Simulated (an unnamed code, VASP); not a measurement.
# Cross-check of AlP between VASP and the unnamed code

One calculation is typed for both programs; each brings its own data sets and cutoff. How far apart do they land? The cell is a member of a volume series, scaled by 0.985 from a relaxed one, so a pressure remains.

Main program and level: unnamed code; plane waves, with VASP 6.6.1 beside it; single point at HSE06.

**1. Set-up**

It takes space group F-43m (No. 216, cubic). Conventional cell: a = 5.445 Å, b = 5.445 Å, c = 5.445 Å, α = 90.00°, β = 90.00°, γ = 90.00°. Nearest to P lie 4 Al at 2.36 Å. Nearest to Al lie 4 P at 2.36 Å. Farther neighbours are not listed.

Structure file:

```
P Al
1.0
     0.00000    2.72258    2.72258
     2.72258    0.00000    2.72258
     2.72258    2.72258    0.00000
P Al
1 1
Direct
  0.25000 0.25000 0.25000
  0.00000 0.00000 0.00000
```

**2. VASP: single point, HSE06**

A single point gives forces, pressure and levels at one fixed geometry, so differences don't come from the geometry; what else differs is listed under the comparison.

Lines of VASP's logs that name or quote its potential files are left out.

The input asks for a relaxation, which ended at its first step since no free force or stress exceeded the threshold; so it serves as a single point.

The input, INCAR:

```
SYSTEM = AlP
PREC = Accurate
ENCUT = 450
EDIFF = 1E-06
NELM = 100
ISMEAR = 0
SIGMA = 0.03
LREAL = .FALSE.
ALGO = Normal
LHFCALC = .TRUE.
AEXX = 0.25
GGA = PE
HFSCREEN = 0.2
LASPH = .TRUE.
NBANDS = 10
PRECFOCK = Fast
LORBIT = 11
LWAVE = .FALSE.
LCHARG = .FALSE.
KPAR = 8
IBRION = 2
NSW = 30
ISIF = 4
EDIFFG = -0.01
```

The input, POSCAR:

```
AlP
1.0
    0.0000000000      2.7225765183      2.7225765183
    2.7225765183      0.0000000000      2.7225765183
    2.7225765183      2.7225765183      0.0000000000
P Al
1 1
Direct
    0.2500000000      0.2500000000      0.2500000000
    0.0000000000      0.0000000000      0.0000000000
```

The input, KPOINTS:

```
Automatic mesh
0
Gamma
5 5 5
0 0 0
```

PAW data sets: P and Al (PBE family, release 64).

Launch:

```sh
$ mpirun -np 8 vasp_std
```

Numbers of over 12 decimals in the logs are rounded to 6 here.

Output:

```text
[banner, memory and clock lines left out]
running    8 mpi-ranks, on    1 nodes
 distrk:  each k-point on    1 cores,    8 groups
 distr:  one band on    1 cores,    1 groups

 POSCAR found type information on POSCAR P Al
 POSCAR found :  2 types and       2 ions
|                                                                             |
|           W    W    AA    RRRRR   N    N  II  N    N   GGGG   !!!           |
|           W    W   A  A   R    R  NN   N  II  NN   N  G    G  !!!           |
|           W    W  A    A  R    R  N N  N  II  N N  N  G       !!!           |
|           W WW W  AAAAAA  RRRRR   N  N N  II  N  N N  G  GGG   !            |
|           WW  WW  A    A  R   R   N   NN  II  N   NN  G    G                |
|           W    W  A    A  R    R  N    N  II  N    N   GGGG   !!!           |
|                                                                             |
|     For optimal performance we recommend to set                             |
|       NCORE = 2 up to number-of-cores-per-socket                            |
|     NCORE specifies how many cores store one orbital (NPAR=cpu/NCORE).      |
|     This setting can greatly improve the performance of VASP for DFT.       |
|     The default, NCORE=1 might be grossly inefficient on modern             |
|     multi-core architectures or massively parallel machines. Do your        |
|     Unfortunately you need to use the default for GW and RPA                |
|     calculations (for HF NCORE is supported but not extensively tested      |
|     yet).                                                                   |
|                                                                             |

 LDA part: xc-table for (Slater+PW92), standard interpolation
 found WAVECAR, reading the header
 POSCAR, INCAR and KPOINTS ok, starting setup
 FFT: planning ... GRIDC
 FFT: planning ... GRID_SOFT
 FFT: planning ... GRID
 reading WAVECAR
 the WAVECAR file was read successfully
 initial charge from wavefunction
 entering main loop
       N       E                     dE             d eps       ncg     rms          rms(c)
DAV:   1    -0.120078054593E+02   -0.12008E+02   -0.61278E-01   248   0.408E+00    0.892E+00
DAV:   2    -0.120114317797E+02   -0.36263E-02   -0.11151E-02   222   0.696E-01    0.573E+00
DAV:   3    -0.120105256179E+02    0.90616E-03   -0.76080E-04   236   0.156E-01    0.344E+00
DAV:   4    -0.120102467318E+02    0.27889E-03   -0.23445E-04   226   0.762E-02    0.205E+00
DAV:   5    -0.120101611854E+02    0.85546E-04   -0.44979E-05   236   0.368E-02    0.119E+00
DAV:   6    -0.120101338649E+02    0.27320E-04   -0.11493E-05   232   0.210E-02    0.689E-01
DAV:   7    -0.120101256132E+02    0.82517E-05   -0.44285E-06   204   0.130E-02    0.395E-01
DAV:   8    -0.120101235303E+02    0.20829E-05   -0.16599E-06   186   0.815E-03    0.226E-01
DAV:   9    -0.120101232828E+02    0.24749E-06   -0.54225E-07   112   0.494E-03
   1 F= -.12010123E+02 E0= -.12010123E+02  d E =-.120101E+02
 curvature:   0.00 expect dE= 0.000E+00 dE for cont linesearch  0.000E+00
 trial: gam= 0.00000 g(F)=  0.139E-46 g(S)=  0.165E-32 ort = 0.000E+00 (trialstep = 0.100E+01)
 search vector abs. value=  0.100E-09
 reached required accuracy - stopping structural energy minimisation
```

OUTCAR, selected parts (step 2):

```text
ion  position               nearest neighbor table
   1  0.250  0.250  0.250-   2 2.36   2 2.36   2 2.36   2 2.36
   2  0.000  0.000  0.000-   1 2.36   1 2.36   1 2.36   1 2.36

  LATTYP: Found a face centered cubic cell.
 ALAT       =     5.4451530366

 Subroutine GETGRP returns: Found 24 space group operations
 (whereof 24 operations were pure point group operations)

The static configuration has the point symmetry T_d .

 Found     10 irreducible k-points:

   k-points           NKPTS =     10   k-points in BZ     NKDIM =    125   number of bands    NBANDS=     10

   dimension x,y,z NGX =    28 NGY =   28 NGZ =   28
   dimension x,y,z NGXF=    56 NGYF=   56 NGZF=   56

   ENCUT  =  450.0 eV  33.07 Ry    5.75 a.u.   6.66  6.66  6.66*2*pi/ulx,y,z

   NELECT =       8.0000    total number of electrons

 k-points in reciprocal lattice and weights: Automatic mesh
   0.00000000  0.00000000  0.00000000       0.008
   0.20000000  0.00000000  0.00000000       0.064
   0.40000000  0.00000000  0.00000000       0.064
   0.20000000  0.20000000  0.00000000       0.048
   0.40000000  0.20000000  0.00000000       0.192
  -0.40000000  0.20000000  0.00000000       0.192
  -0.20000000  0.20000000  0.00000000       0.096
   0.40000000  0.40000000  0.00000000       0.048
  -0.40000000  0.40000000  0.00000000       0.096
  -0.40000000  0.40000000  0.20000000       0.192

  exchange ACFDT corr.  =         0.00000000  see jH, gK, PRB 81, 115126

 average (electrostatic) potential at core
       1 -78.9306       2 -71.0153

 E-fermi :   4.3618

 k-point     1 :       0.0000    0.0000    0.0000
  band No.  band energies     occupation
      1      -8.6561      2.00000
      2       4.1711      2.00000
      3       4.1711      2.00000
      4       4.1711      2.00000
      5       8.4984      0.00000
      6       9.6972      0.00000
      7       9.6972      0.00000
      8       9.6972      0.00000
      9      14.2251      0.00000
    ...

 k-point     2 :       0.2000    0.0000    0.0000
  band No.  band energies     occupation
      1      -8.1736      2.00000
      2       1.5639      2.00000
      3       3.8174      2.00000
      4       3.8174      2.00000
      5       8.6360      0.00000
      6      10.2710      0.00000
      7      10.2710      0.00000
      8      11.4589      0.00000
      9      13.4795      0.00000
    ...

 k-point     3 :       0.4000    0.0000    0.0000
  band No.  band energies     occupation
      1      -7.0525      2.00000
      2      -1.4421      2.00000
      3       3.3841      2.00000
      4       3.3841      2.00000
      5       7.9739      0.00000
      6      10.0536      0.00000
      7      10.0536      0.00000
      8      13.5116      0.00000
      9      15.5938      0.00000
    ...

  Total        0.3584336      0.3584336      0.3584336      0.0000000      0.0000000      0.0000000
  in kB       14.2281673     14.2281673     14.2281673      0.0000000      0.0000000      0.0000000
  external PRESSURE =      14.2281673 kB  Pullay stress =       0.0000000 kB

  energy-cutoff  :      450.00
  volume of cell :       40.36
      direct lattice vectors                 reciprocal lattice vectors
     0.000000000  2.722576518  2.722576518    -0.183649567  0.183649567  0.183649567
     2.722576518  0.000000000  2.722576518     0.183649567 -0.183649567  0.183649567
     2.722576518  2.722576518  0.000000000     0.183649567  0.183649567 -0.183649567

 POSITION                                       TOTAL-FORCE (eV/Angst)
 -----------------------------------------------------------------------------------
      1.36129      1.36129      1.36129         0.000000      0.000000      0.000000
      0.00000      0.00000      0.00000        -0.000000     -0.000000     -0.000000
 -----------------------------------------------------------------------------------
    total drift:                               -0.000000     -0.000000     -0.000000

  FREE ENERGIE OF THE ION-ELECTRON SYSTEM (eV)
  ---------------------------------------------------
  free  energy   TOTEN  =       -12.0101232828 eV

  energy  without entropy=      -12.0101232828  energy(sigma->0) =      -12.01012328

 reached required accuracy - stopping structural energy minimisation

 total charge
# of ion       s       p       d       tot
------------------------------------------
    1        1.004   1.625   0.000   2.628
    2        0.450   0.405   0.000   0.855
--------------------------------------------------
tot          1.453   2.030   0.000   3.483

[... 3 further parts left out ...]
```

**3. The unnamed code: single point, HSE06**

The unnamed code runs on its default PAW (the set named soft_2) files.

The same cell, functional, mesh and smearing now go to the unnamed code, which takes its cutoff from its data sets.

The input, input.yaml:

```yaml
crystal:
  lattice:
    - [0.0, 2.72257652, 2.72257652]
    - [2.72257652, 0.0, 2.72257652]
    - [2.72257652, 2.72257652, 0.0]
  atoms:
    - { symbol: P, position: [0.25, 0.25, 0.25] }
    - { symbol: Al, position: [0.0, 0.0, 0.0] }
hamiltonian:
  xc: { exchange: pbe, correlation: pbe, exx: { coeff: 0.25, omega: 0.2 } }
  pseudopotentials: { kind: paw }
kpoints:
  mp_grid: { grid: [5, 5, 5] }
scf:
  occupations: { method: gaussian, width: 0.03 }
  n_extra_bands: 4
output:
  forces: true
  stress: true
  eigenvalues: true
```

Launch:

```sh
$ dft run input.yaml --threads 4 --pin off --max-ram 9216MiB --backend cpu --events-out ev --progress --plain --runs-dir out
```

Output:

```text
Warning: output.stress: scf.convergence.dr2_threshold = 1e-7 eV (the SCF's general default) is looser than the 2e-10 eV advised for a printed stress (1e-10 eV for each atom of the cell: 2). What an SCF threshold leaves in a stress goes as its square root, and in the free energy as the threshold itself, and one threshold admits the most on a small cell: [figures from the program's tests cut] Set scf.convergence.dr2_threshold to 2e-10 eV or tighter. The threshold is an SCF's pass mark: one that does not reach it within its budget of iterations ends unconverged, or closes short of it on a stop that the run arms, and scf.convergence.dr2_threshold's page says what that costs each kind of run
Warning: output.stress: scf.exx.energy_threshold = 1e-6 eV is looser than the 2e-8 eV advised for a stress under a hybrid functional (1e-8 eV for each atom of the cell: 2). Every SCF of the exchange loop can meet its threshold on dr2 while the loop round them stops early: no threshold on dr2 bounds what that leaves in the stress. Set scf.exx.energy_threshold to 2e-8 eV or tighter. The threshold is the loop's pass mark: a loop that does not reach it within its budget of cycles ends unconverged, and scf.exx.energy_threshold's page has the law
scf.n_extra_bands = 4 over 4 filled bands (N_el = 8.0): the run solves 8 bands
Engine: dft, aarch64-unknown-linux-gnu
Pseudopotentials: kind: paw
Pseudopotential: P, paw, valence charge 5, recommended cutoff 420 eV (normal), P.paw
Pseudopotential: Al, paw, valence charge 3, recommended cutoff 420 eV (normal), Al.paw
Functional definition: unnamed
  parameter a_1 = 0.25
  parameter omega_1 = 0.2/angstrom
  exchange = pbe_x + (-a_1)*pbe_x_sr(omega_1) + a_1*exact_x_sr(omega_1)
  correlation = pbe_c
Crystal: 2 atoms, lattice volume = 40.362 Å³
Basis set: ecut = 420 eV, 749 PW (Γ), exchange–correlation on 54×54×54 points (8 copies of the dense FFT grid, shifted against one another)
Bands: 8, of which v1, the nominal top of the filled ones, is band 4 counted from 1 (3 counted from 0)
Symmetry: 24 space group operations
Space group: F-43m (ITA 216), of the structure as read, at distance tolerance 3.4e-5 Å
k-points: 10 of 125 (time reversal used)
Non-local potential: P, projectors of the file, l = 0: 2, l = 1: 2, l = 2: 2
Non-local potential: Al, projectors of the file, l = 0: 2, l = 1: 2, l = 2: 1
PAW form: soft (Blöchl's): semilocal exchange-correlation on the pseudo side does not see the compensation charge
PAW frozen core: P, regenerated for the run's functional, and the local potential with it (the file was generated under x = pbe(κ = 0.804, μ = 0.219515), c = pbe(β = 0.066725))
PAW frozen core: Al, regenerated for the run's functional, and the local potential with it (the file was generated under x = pbe(κ = 0.804, μ = 0.219515), c = pbe(β = 0.066725))
PAW one-centre angular grid: P, 110 points (default); XC on 64 Gauss nodes
PAW one-centre angular grid: Al, 110 points (default); XC on 64 Gauss nodes
Initial density: superposition of atomic densities (neutral atoms: chi_scale 0, normalization atom), corrected by the library's trained network
Initial wavefunctions: pseudopotential atomic-orbital guess
Functional: x = pbe(κ = 0.804, μ = 0.219515), c = pbe(β = 0.066725), warm-up for x = pbe(κ = 0.804, μ = 0.219515) + 0.25 (exact − pbe) at short range (hse, ω = 0.2 Å⁻¹), c = pbe(β = 0.066725)
SCF iter   1: F=—  HF=-1294.396093 eV  |F-HF|=—  |Δ(HF+E_count)|=         —  Δρ=8.46e-4  dr2=4.16e-4  ethr=1.77e-3  ⟨swp⟩=8.3  Hψ=440  notcnv=0
preconditioner: auto → none  [insulator: Δε(μ)=1.793 eV  Ē_g=10.036 eV  σ=0.030 eV  W_gap=1.00  n_scr=8 (ndim 8)  ℏωp=16.5 eV  f_vac=0.000  D(μ)=0.00/eV (n_scr^D=0)]
iter 2 solved again at ethr=2.58e-7 eV; its pass at ethr=5.21e-6 eV (dr2=2.07e-5 eV) is discarded
SCF iter   2: F=-1294.396210 eV  HF=-1294.396171 eV  |F-HF|=3.86e-5  |Δ(HF+E_count)|=   7.78e-5  Δρ=2.90e-4  dr2=2.08e-5  ethr=2.58e-7  ⟨swp⟩=2.3  Hψ=344  notcnv=0
SCF 1 stopped early in 2 iterations: F = -1294.396210 eV  dr2 = 2.08e-5
  greatest PAW one-centre occupation: 0.779 electrons in one spin orbital (limit 2), on the P atom at site 0 (counted from 0), in its partial waves of l = 0
Initial density: handed on by an earlier stage of this run
Initial wavefunctions: those handed on with the density
Functional: x = pbe(κ = 0.804, μ = 0.219515) + 0.25 (exact − pbe) at short range (hse, ω = 0.2 Å⁻¹), c = pbe(β = 0.066725)
Exchange kernel: α = 0.2500, screened, ω = 0.2000 Å⁻¹, Wigner–Seitz truncation, v(0) = 1124.2994 eV·Å³, q-mesh 5×5×5, nearest image of the exchange supercell L = 19.25 Å, pair-density grid 15×15×15, without the augmentation charges, whose exchange is taken in its separable form by FFT convolution over the k-point mesh (sized by the pseudopotential files, 24×24×24 at the most), smooth part of the exact exchange by density-matrix convolution
Frozen-core exchange: fock
SCF iter   1: F=—  HF=-1295.422927 eV  |F-HF|=—  |Δ(HF+E_count)|=         —  Δρ=2.42e-3  dr2=2.11e-3  ethr=2.60e-6  ⟨swp⟩=7.8  Hψ=443  notcnv=0
preconditioner: auto → none  [insulator: Δε(μ)=2.511 eV  Ē_g=11.503 eV  σ=0.030 eV  W_gap=1.00  n_scr=8 (ndim 8)  ℏωp=16.5 eV  f_vac=0.000  D(μ)=0.00/eV (n_scr^D=0)]
SCF iter   2: F=—  HF=-1295.421973 eV  |F-HF|=—  |Δ(HF+E_count)|=   9.53e-4  Δρ=1.13e-3  dr2=5.34e-4  ethr=2.60e-6  ⟨swp⟩=3.3  Hψ=166  notcnv=0
SCF iter   3: F=—  HF=-1295.423727 eV  |F-HF|=—  |Δ(HF+E_count)|=   1.75e-3  Δρ=4.15e-4  dr2=6.25e-5  ethr=2.60e-6  ⟨swp⟩=3.8  Hψ=178  notcnv=0
SCF iter   4: F=—  HF=-1295.423708 eV  |F-HF|=—  |Δ(HF+E_count)|=   1.94e-5  Δρ=5.56e-5  dr2=4.46e-6  ethr=6.93e-7  ⟨swp⟩=2.1  Hψ=124  notcnv=0
SCF iter   5: F=-1295.423735 eV  HF=-1295.423735 eV  |F-HF|=6.19e-7  |Δ(HF+E_count)|=   2.78e-5  Δρ=5.14e-5  dr2=9.70e-7  ethr=1.09e-8  ⟨swp⟩=4.1  Hψ=257  notcnv=0
SCF 2 stopped early in 5 iterations: F = -1295.423735 eV  dr2 = 9.70e-7
  greatest PAW one-centre occupation: 0.775 electrons in one spin orbital (limit 2), on the P atom at site 0 (counted from 0), in its partial waves of l = 0
hybrid outer 1: dexx = +2.264e-3 eV, tail = 2.91e-6 eV
Exchange kernel: α = 0.2500, screened, ω = 0.2000 Å⁻¹, Wigner–Seitz truncation, v(0) = 1124.2994 eV·Å³, q-mesh 5×5×5, nearest image of the exchange supercell L = 19.25 Å, pair-density grid 15×15×15, without the augmentation charges, whose exchange is taken in its separable form by FFT convolution over the k-point mesh (sized by the pseudopotential files, 24×24×24 at the most), smooth part of the exact exchange by density-matrix convolution
Frozen-core exchange: fock
SCF iter   1: F=—  HF=-1295.423748 eV  |F-HF|=—  |Δ(HF+E_count)|=         —  Δρ=9.67e-6  dr2=2.44e-8  ethr=1.82e-7  ⟨swp⟩=4.8  Hψ=221  notcnv=0
preconditioner: auto → none  [insulator: Δε(μ)=2.542 eV  Ē_g=11.510 eV  σ=0.030 eV  W_gap=1.00  n_scr=8 (ndim 8)  ℏωp=16.5 eV  f_vac=0.000  D(μ)=0.00/eV (n_scr^D=0)]
SCF iter   2: F=-1295.423748 eV  HF=-1295.423748 eV  |F-HF|=3.94e-10  |Δ(HF+E_count)|=   1.35e-8  Δρ=3.46e-6  dr2=3.74e-9  ethr=2.87e-10  ⟨swp⟩=3.8  Hψ=175  notcnv=0
SCF 3 converged in 2 iterations: F = -1295.423748 eV  dr2 = 3.74e-9
  Residual-converged pass: ⟨swp⟩=3.1  Hψ=152  notcnv=0  max |occ|·‖R‖ = 2.2e-6 eV (tolerance 2.4e-6 eV)  dr2=3.89e-9  dr2_onsite=4.12e-10  max |Δocc| = 0.0e0
hybrid outer 2: dexx = +1.715e-8 eV, tail = 8.54e-9 eV, Δε = 1.06e-3 eV (about 9.29e-5 eV left of the loop's levels)
hybrid SCF converged: 2 outer / 7 inner (+2 warm-up), last move |dexx| = 1.72e-8 eV, tail = 8.54e-9 eV
Stability not checked: this state was not tested for a lower state beside it, because the functional holds exact exchange (a hybrid, or Hartree-Fock), whose exchange loop this test does not read (fock_operator; see scf.lower_state_search)
Free energy (F): -1295.423748 eV
Frozen-core exchange: fock
Harris-Foulkes:  -1295.423748 eV  (|F-HF|=3.94e-10)
Internal energy: -1295.423748 eV  (E = F + TS)
E sigma→0 (E₀):  -1295.423748 eV
Fermi energy:    5.914568 eV
--- Per-component energies (eV) ---
  E_band       = -2.133804
  E_kinetic    = 94.413475
  E_local      = -81.172890  (includes V_loc(G=0)·N_el)
  E_nonlocal   = 43.940530
  E_hartree    = 24.984730
  E_xc         = -83.010588
  E_vxc        = -73.659621  (∫ρ·V_xc dr)
  E_exx        = -12.025545  (= α·E_x^exact, valence–valence)
  E_paw        = -1044.503729  (= ΣΔE_a)
  E_vpaw       = -11.573834  (= ΣTr[D̂ρ^β])
  E_aug_tail   = 0.000001  (compensation charges beyond the density's cutoff)
  E_ewald      = -237.929127
  E_core_change = -0.120604  (= ΣΔE_core)
  E_smearing   = -0.000000  (= −TS)
  E_closure    = -0.000000  (closes the sum)
  Σ components = -1295.423748   (vs F -1295.423748, Δ=0.00e0)
--- Forces (eV/Å), atoms counted from 1 ---
  atom   1  P     -0.00000000     0.00000000     0.00000000
  atom   2  Al     0.00000000    -0.00000000     0.00000000
  max |Σ_I F_I| component: 5.55e-17 eV/Å
--- Stress (GPa, compression-positive) ---
        1.679905      -0.000000      -0.000000
       -0.000000       1.679905       0.000000
       -0.000000       0.000000       1.679905
  P = ⅓ Tr σ = 1.6799 GPa (16.799 kbar)
--- Band table (eV; the first three rows and the last of 10) ---
  k-point 0: bands = ["-8.1594", "4.6439", "4.6439", "4.6439", "8.9947", "10.1862", "10.1862", "10.1862"]
  k-point 1: bands = ["-7.6779", "2.0474", "4.2933", "4.2933", "9.1289", "10.7532", "10.7532", "11.9417"]
  k-point 2: bands = ["-6.5598", "-0.9516", "3.8630", "3.8630", "8.4664", "10.5235", "10.5235", "13.9787"]
  k-point 9: bands = ["-5.7494", "-0.6647", "1.2363", "2.2670", "9.4876", "10.7679", "11.4043", "14.5198"]
```

Wall time 4.3 s (4 threads of Arm Neoverse V1, shared host); peak memory 0.6 GiB; 15 s of CPU time.

In the SCF lines HF is the Harris–Foulkes energy and dr2 the Hartree energy of the density residual, in eV; the loop may stop once dr2 is under the threshold and the program's other checks hold. Hψ counts applications of the Hamiltonian.

The run ends at a pressure of 1.68 GPa.

**4. Differences**

Known differences besides the PAW data sets themselves: exact exchange at q = 0 is treated differently, which shows on coarse meshes; VASP keeps PBE cores, the unnamed code makes them for the functional; the cutoff is 420 eV in the unnamed code and 450 eV in VASP; VASP takes a coarser grid for exact exchange (PRECFOCK = Fast). Total energies have different zeros and are not compared.

The two programs side by side:

```
              quantity  unnamed  VASP  difference
        pressure (GPa)    1.68   1.42       +0.26
gap on the k mesh (eV)   2.542  2.540      +0.001
```

**5. Outcome**

* difference in gap on the k mesh (single point, HSE06, volume scaled by 0.985): 0.0012 eV

What this shows: The difference in gap on the k mesh is 0.0012 eV (single point, HSE06), within the 0.08 eV picked in this series as the mark of a large difference. How closely two codes agree says nothing of how well the functional describes the real material.

[Lines on the potential files, build, host, timing and source positions are cut from VASP's logs without a mark.]

[Logs are printed without paths, hosts, clocks, repeated set-up lines and the standing remarks that a program may print on its own settings, such as how far it seeks lower states.]

[Hosts, paths, dates, database ids (printed as entryN), source tags and the programs' standing remarks are cut or masked in the printed files.]
